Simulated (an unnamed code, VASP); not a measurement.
# NaH in two plane-wave programs, part 2 of 2

Aim: how closely do two programs agree when they are given the same cell, functional and k mesh? The cell is taken from a series of runs on this material, whose earlier steps may have relaxed, scaled, displaced or heated it; both programs get it as it stands.

VASP 6.6.1 and the unnamed code.

So far: The structure; VASP: zone-centre phonons, PBE.

### 3. The unnamed code: zone-centre phonons, PBE

Level of this step: the unnamed code beside VASP: Kohn-Sham DFT, plane waves, PBE (unnamed code).

Unnamed-code runs on norm-conserving files, of PseudoDojo where its log says so.

The same cell, functional and mesh now go to the unnamed code, which takes its cutoff from its data sets.

The input, input.yaml:

```yaml
crystal:
  lattice:
    - [-2.4186809153, 0.0, 2.4186809153]
    - [0.0, 2.4186809153, 2.4186809153]
    - [-2.4186809153, 2.4186809153, 0.0]
  atoms:
    - { symbol: Na, position: [0.0, 0.0, 0.0] }
    - { symbol: H, position: [0.5, 0.5, 0.5] }
kpoints:
  mp_grid: { grid: [8, 8, 8] }
hamiltonian:
  xc: pbe
  pseudopotentials: { kind: nc, accuracy: standard }
scf:
  occupations: { method: fixed }
output:
  eigenvalues: true
phonons:
  method: dfpt
  dielectric: true
  rigid_motions: translations
  qmesh: [4, 4, 4]
  temperatures: { t_max: 1000, t_step: 50 }
  qpath:
    path:
      - [[0.0, 0.0, 0.0], [0.0, 0.5, 0.5], [0.0, 0.625, 0.375]]
      - [[-0.375, 0.375, 0.0], [0.0, 0.0, 0.0], [0.0, 0.5, 0.0], [-0.25, 0.5, 0.25], [0.0, 0.5, 0.5]]
    npoints: 12
```

Run with:

```console
> dft run input.yaml --threads 4 --pin off --max-ram 8192MiB --backend cpu --events-out ev --progress --plain --runs-dir out
```

Numbers of over 12 decimals in the logs are rounded to 6 here.

The program printed:

```text
Engine: dft, x86_64-unknown-linux-gnu
Pseudopotentials: kind: nc
Pseudopotential: Na, nc, valence charge 9, recommended cutoff 1197.300995 eV (normal), Na.nc.paw (PseudoDojo's, or run here from an input of PseudoDojo's; its table is named by hamiltonian.pseudopotentials.accuracy)
Pseudopotential: H, nc, valence charge 1, recommended cutoff 979.609905 eV (normal), H.nc.paw (PseudoDojo's, or run here from an input of PseudoDojo's; its table is named by hamiltonian.pseudopotentials.accuracy)
Functional definition: PBE
  parameter kappa = 0.804
  parameter beta = 0.066725
  exchange = pbe_x(kappa = kappa, mu = beta*pi^2/3)
  correlation = pbe_c(beta = beta)
Crystal: 2 atoms, lattice volume = 28.299 Å³
Basis set: ecut = 1197.300995 eV, 2685 PW (Γ), exchange–correlation on 80×80×80 points (8 copies of the dense FFT grid, shifted against one another)
Bands: 9, of which v1, the nominal top of the filled ones, is band 5 counted from 1 (4 counted from 0)
Symmetry: 48 space group operations
k-points: 59 of 512 (irreducible under 8 space group operations, time reversal used)
Non-local potential: Na, projectors of the file, l = 0: 2, l = 1: 2
Non-local potential: H, projectors of the file, l = 0: 2, l = 1: 1
Initial density: superposition of atomic densities (chi_scale 0.1, normalization cell, long waves kept (reshape's long-wave potential 0.00 eV rms))
Initial wavefunctions: pseudopotential atomic-orbital guess
Functional: x = pbe(κ = 0.804, μ = 0.219515), c = pbe(β = 0.066725)
SCF iter   1: F=—  HF=-1260.495447 eV  |F-HF|=—  |Δ(HF+E_count)|=         —  Δρ=5.21e-2  dr2=8.88e-1  ethr=3.10e-3  ⟨swp⟩=4.8  Hψ=3057  notcnv=0  defer=102
preconditioner: auto → none  [insulator: Δε(μ)=4.720 eV  Ē_g=11.762 eV  n_scr=8 (ndim 8)  ℏωp=9.9 eV  f_vac=0.000  ε∞_Penn≈1.7]
SCF iter   2: F=—  HF=-1260.209387 eV  |F-HF|=—  |Δ(HF+E_count)|=   2.86e-1  Δρ=1.19e-2  dr2=5.57e-2  ethr=3.10e-3  ⟨swp⟩=2.3  Hψ=1166  notcnv=0  defer=108
SCF iter   3: F=—  HF=-1260.200571 eV  |F-HF|=—  |Δ(HF+E_count)|=   8.82e-3  Δρ=2.69e-3  dr2=1.03e-3  ethr=5.57e-4  ⟨swp⟩=2.6  Hψ=752  notcnv=0  defer=112
SCF iter   4: F=—  HF=-1260.201997 eV  |F-HF|=—  |Δ(HF+E_count)|=   1.43e-3  Δρ=4.53e-4  dr2=2.83e-5  ethr=1.03e-5  ⟨swp⟩=2.7  Hψ=755  notcnv=0  defer=116
SCF iter   5: F=—  HF=-1260.202046 eV  |F-HF|=—  |Δ(HF+E_count)|=   4.87e-5  Δρ=5.16e-5  dr2=2.65e-7  ethr=2.83e-7  ⟨swp⟩=3.0  Hψ=937  notcnv=0  defer=116
SCF iter   6: F=—  HF=-1260.202047 eV  |F-HF|=—  |Δ(HF+E_count)|=   1.12e-6  Δρ=1.90e-5  dr2=2.88e-8  ethr=2.65e-9  ⟨swp⟩=2.0  Hψ=824  notcnv=0  defer=19
SCF iter   7: F=—  HF=-1260.202047 eV  |F-HF|=—  |Δ(HF+E_count)|=   1.11e-8  Δρ=3.66e-6  dr2=9.88e-10  ethr=2.88e-10  ⟨swp⟩=2.1  Hψ=721  notcnv=0  defer=20
SCF iter   8: F=-1260.202047 eV  HF=-1260.202047 eV  |F-HF|=4.09e-12  |Δ(HF+E_count)|=  4.27e-10  Δρ=2.80e-7  dr2=6.39e-12  ethr=1.00e-12  ⟨swp⟩=7.9  Hψ=3044  notcnv=0
SCF 1 converged in 8 iterations: F = -1260.202047 eV  dr2 = 6.39e-12
DFPT response loops at Γ: preconditioner auto → none (the input reference at scf.mixing.eps_inf says where Resta's filter doesn't serve); β = 0.50; Broyden in place of MSR1
NSCF: frozen V_eff on 29 k-points
NSCF: frozen V_eff on 576 k-points
DFPT response loops at q = (0, 0, 0.25) (fractional): mixed as the last ones told, above
NSCF: frozen V_eff on 300 k-points
DFPT response loops at q = (0, 0, -0.5) (fractional): mixed as the last ones told, above
NSCF: frozen V_eff on 328 k-points
DFPT response loops at q = (0, 0.25, 0.25) (fractional): mixed as the last ones told, above
NSCF: frozen V_eff on 1024 k-points
DFPT response loops at q = (0, 0.25, -0.5) (fractional): mixed as the last ones told, above
NSCF: frozen V_eff on 576 k-points
DFPT response loops at q = (0, 0.25, -0.25) (fractional): mixed as the last ones told, above
NSCF: frozen V_eff on 190 k-points
DFPT response loops at q = (0, -0.5, -0.5) (fractional): mixed as the last ones told, above
NSCF: frozen V_eff on 328 k-points
DFPT response loops at q = (0.25, -0.5, -0.25) (fractional): mixed as the last ones told, above
SCF converged after 8 iterations
Free energy (F): -1260.202047 eV
Harris-Foulkes:  -1260.202047 eV  (|F-HF|=4.09e-12)
Internal energy: -1260.202047 eV  (E = F + TS)
E sigma→0 (E₀):  -1260.202047 eV
Fermi energy:    0.731631 eV
--- Per-component energies (eV) ---
  E_band       = -228.441934
  E_kinetic    = 772.994566
  E_local      = -1342.917670  (includes V_loc(G=0)·N_el)
  E_nonlocal   = -406.016832
  E_hartree    = 501.558554
  E_xc         = -197.057216
  E_vxc        = -255.619026  (∫ρ·V_xc dr)
  E_ewald      = -588.763448
  E_smearing   = -0.000000  (= −TS)
  E_closure    = 0.000000  (closes the sum)
  Σ components = -1260.202047   (vs F -1260.202047, Δ=0.00e0)
--- Band table (eV; the first three rows and the last of 59) ---
  k-point 0: bands = ["-49.5128", "-21.4080", "-21.4080", "-21.4080", "-2.8719", "11.1227", "16.3739", "16.3739", "16.3739"]
  k-point 1: bands = ["-49.5118", "-21.4217", "-21.4096", "-21.4096", "-2.6055", "10.2475", "13.7284", "15.5319", "15.5319"]
  k-point 2: bands = ["-49.5095", "-21.4544", "-21.4136", "-21.4136", "-1.8480", "7.9468", "12.2467", "14.7450", "14.7450"]
  k-point 58: bands = ["-49.5041", "-21.4902", "-21.4393", "-21.4393", "0.5579", "5.3609", "10.7884", "11.3847", "11.3847"]
--- Phonons (Γ-DFPT): 2 representative perturbations + reference, on 59 of 512 k-points (Σ response iterations 8) ---
  k mesh reduced under 8 symmetry operations, with k and −k counted as one. Each operation leaves every solved perturbation unchanged. A smaller set is not considered because the run solves the response to a homogeneous field
  ASR residual: 1.917e-2 → 0.000e0 eV/Å²; symmetrization residual: 9.967e-7 eV/Å²
  ASR residual per site (eV/Å²): 1.92e-2 2.02e-5
  Γ frequencies (cm⁻¹): 0.00 0.00 0.00 490.44 490.44 490.44
  ε∞ (high-frequency dielectric tensor):
        3.126341     0.000000     0.000000
        0.000000     3.126341    -0.000000
        0.000000    -0.000000     3.126341
  ε⁰ (static dielectric tensor: ions relaxed, cell fixed):
       10.243497     0.000000     0.000000
        0.000000    10.243497    -0.000000
        0.000000    -0.000000    10.243497
  ε⁰ − ε∞ (ionic part):
        7.117156     0.000000     0.000000
        0.000000     7.117156     0.000000
        0.000000     0.000000     7.117156
  softest optical mode at Γ: 490.44 cm⁻¹; the repairs (sum rule, projections) moved no ω² at Γ by more than (15.11 cm⁻¹)²
  Born effective charges Z* (e; rows j = field, columns β = displacement):
    site 0:
         0.97504   -0.00000   -0.00000
         0.00000    0.97504    0.00000
         0.00000   -0.00000    0.97504
    site 1:
        -0.97504    0.00000    0.00000
        -0.00000   -0.97504   -0.00000
        -0.00000    0.00000   -0.97504
  Z* charge neutrality: 6.533e-5 e pre-enforcement
  k-mesh period / interband length: 27.4 Å / 1.34 Å = 20.39 at k = (0.0000, 0.0000, -0.5000), direct gap 4.620 eV — 14 or more, which is no proof of convergence
  optical modes at Γ without the LO–TO term, one row a degenerate level:
      ω (cm⁻¹)  modes    IR ((D/Å)²/amu)
        490.44      3            68.1401
  optical modes at Γ + LO–TO along q̂ = [1.0000, 0.0000, 0.0000]:
      ω (cm⁻¹)  modes    IR ((D/Å)²/amu)
        490.44      2            45.4268
        887.75      1            22.7134
  optical modes at Γ + LO–TO along q̂ = [0.0000, 1.0000, 0.0000]:
      ω (cm⁻¹)  modes    IR ((D/Å)²/amu)
        490.44      2            45.4268
        887.75      1            22.7134
  optical modes at Γ + LO–TO along q̂ = [0.0000, 0.0000, 1.0000]:
      ω (cm⁻¹)  modes    IR ((D/Å)²/amu)
        490.44      2            45.4268
        887.75      1            22.7134
--- Phonons (arbitrary-q DFPT): 8 irreducible q on the 4×4×4 mesh ---
  q = [0.0000, 0.0000, 0.0000] (star 1, of the zone-centre solve; hermiticity 2.28e-6, symmetrization 2.63e-15): -0.00 0.00 0.00 490.44 490.44 490.44
  q = [0.0000, 0.0000, 0.2500] (star 8, 2 solved perturbations on 288 of 512 k-point pairs; hermiticity 4.52e-7, symmetrization 2.48e-12): 88.86 88.86 165.07 529.50 529.50 884.89
  q = [0.0000, 0.0000, -0.5000] (star 4, 2 solved perturbations on 150 of 512 k-point pairs; hermiticity 1.88e-10, symmetrization 2.02e-10): 118.76 118.76 236.07 563.79 563.79 879.56
  q = [0.0000, 0.2500, 0.2500] (star 6, 4 solved perturbations in 528 linear systems a pass and spin channel, the states on 164 of 512 k-point pairs; hermiticity 1.09e-6, symmetrization 5.92e-13): 106.28 106.28 158.06 589.51 589.51 862.53
  q = [0.0000, 0.2500, -0.5000] (star 24, 4 solved perturbations in 1600 linear systems a pass and spin channel, the states on 512 of 512 k-point pairs; hermiticity 9.56e-7, symmetrization 2.05e-9): 127.63 148.67 199.54 616.62 675.69 833.84
  q = [0.0000, 0.2500, -0.2500] (star 12, 4 solved perturbations in 904 linear systems a pass and spin channel, the states on 288 of 512 k-point pairs; hermiticity 9.28e-7, symmetrization 1.45e-13): 116.87 149.05 192.55 559.05 676.51 842.70
  q = [0.0000, -0.5000, -0.5000] (star 3, 4 solved perturbations in 308 linear systems a pass and spin channel, the states on 95 of 512 k-point pairs; hermiticity 7.41e-7, symmetrization 1.13e-10): 136.83 136.83 197.98 664.50 664.50 837.75
  q = [0.2500, -0.5000, -0.2500] (star 6, 4 solved perturbations in 502 linear systems a pass and spin channel, the states on 164 of 512 k-point pairs; hermiticity 9.23e-7, symmetrization 3.02e-10): 149.63 174.21 174.21 672.97 755.76 755.76
  sum rule: each row above includes the acoustic sum rule's correction from the zone centre's row sums; it moved no ω² by more than (15.06 cm⁻¹)²
  mesh force constants: q→R imaginary residual 1.65e-18; ASR residual 1.917e-2 → 0.000e0 eV/Å²; symmetrization residual 8.882e-16 eV/Å²
  interpolated dispersion: 75 rows × 6 modes
  density of states and harmonic sums: on the 24×24×24 q-mesh, interpolated from the force constants of a 4×4×4 supercell (with the dipole–dipole term)
  largest difference from the sums on the solved wave vectors: F 1.03e-2 eV, S 1.44e-5 and C_V 3.91e-6 eV/K
  zero-point energy: 0.156518 eV/cell   skipped modes (ω ≤ 0): 3   left out of the sums: 3.62e-5 of the cell's modes: C_V's classical limit lies that fraction below 3 k_B per atom; for a crystal, a wire or a layer, F and S can be off by more, and a phonons.interpolated_qmesh denser along its periods is the remedy for the sampling
```

The job ended after 34 s (4 threads of AMD EPYC 9R45 (Zen 5), shared host; peak memory 1.3 GiB).

### 4. Side by side

Known differences besides the potentials themselves: fixed occupations in the unnamed code, narrow Gaussian smearing in VASP; VASP's run holds the zone centre alone; the data sets hold 10 valence electrons in the unnamed code (on norm-conserving files, of PseudoDojo where its log says so) and 8 in VASP; the cutoff is 1197.3 eV in the unnamed code and 500 eV in VASP. Total energies have different zeros and are not compared.

Both answers:

```tsv
quantity	unnamed code	VASP	difference
ε∞ xx	3.13	3.12	+0.32 %
ε∞ yy	3.13	3.12	+0.32 %
ε∞ zz	3.13	3.12	+0.32 %
Born charge of Na1 (mean of the diagonal) (e)	0.97	0.97	0.00
Born charge of H2 (mean of the diagonal) (e)	-0.97	-0.97	0.00
optical mode 1 to 3 (cm⁻¹)	490.4	495.2	-0.96 %
```

Modes are paired by rising frequency, not by their patterns, so a pair may set unlike modes beside each other; they are those without the splitting of longitudinal modes.

### 5. Results

```yaml
r_m_s_difference_of_the_optical_zone_centre_modes_each_program_s_sorted_by_frequency_zone_centre_phonons_pbe: 4.8 cm⁻¹
difference_in_optical_mode_1_to_3_zone_centre_phonons_pbe: -1.0 %
```

The r.m.s. difference of the optical zone-centre modes, each program's sorted by frequency is 4.8 cm⁻¹ (zone-centre phonons, PBE). The data sets hold unlike numbers of valence electrons (10 in the unnamed code and 8 in VASP), so part of the differences may come from the potentials. Among the rows given in per cent, the largest difference of the zone-centre phonons, PBE pair is in optical mode 1 to 3, -1.0 %. Such differences can come from data sets, numerical settings and the points named under the comparisons, not from the functional's error against experiment.

[Lines on the potential files, build, host, timing and source positions are cut from VASP's logs without a mark.]

[Logs are printed without paths, hosts, clocks, repeated set-up lines and the standing remarks that a program may print on its own settings, such as how far it seeks lower states.]

[Hosts, paths, dates, database ids (printed as entryN), source tags and the programs' standing remarks are cut or masked in the printed files.]

[VASP runs that did not converge can be left out without a line of their own.]
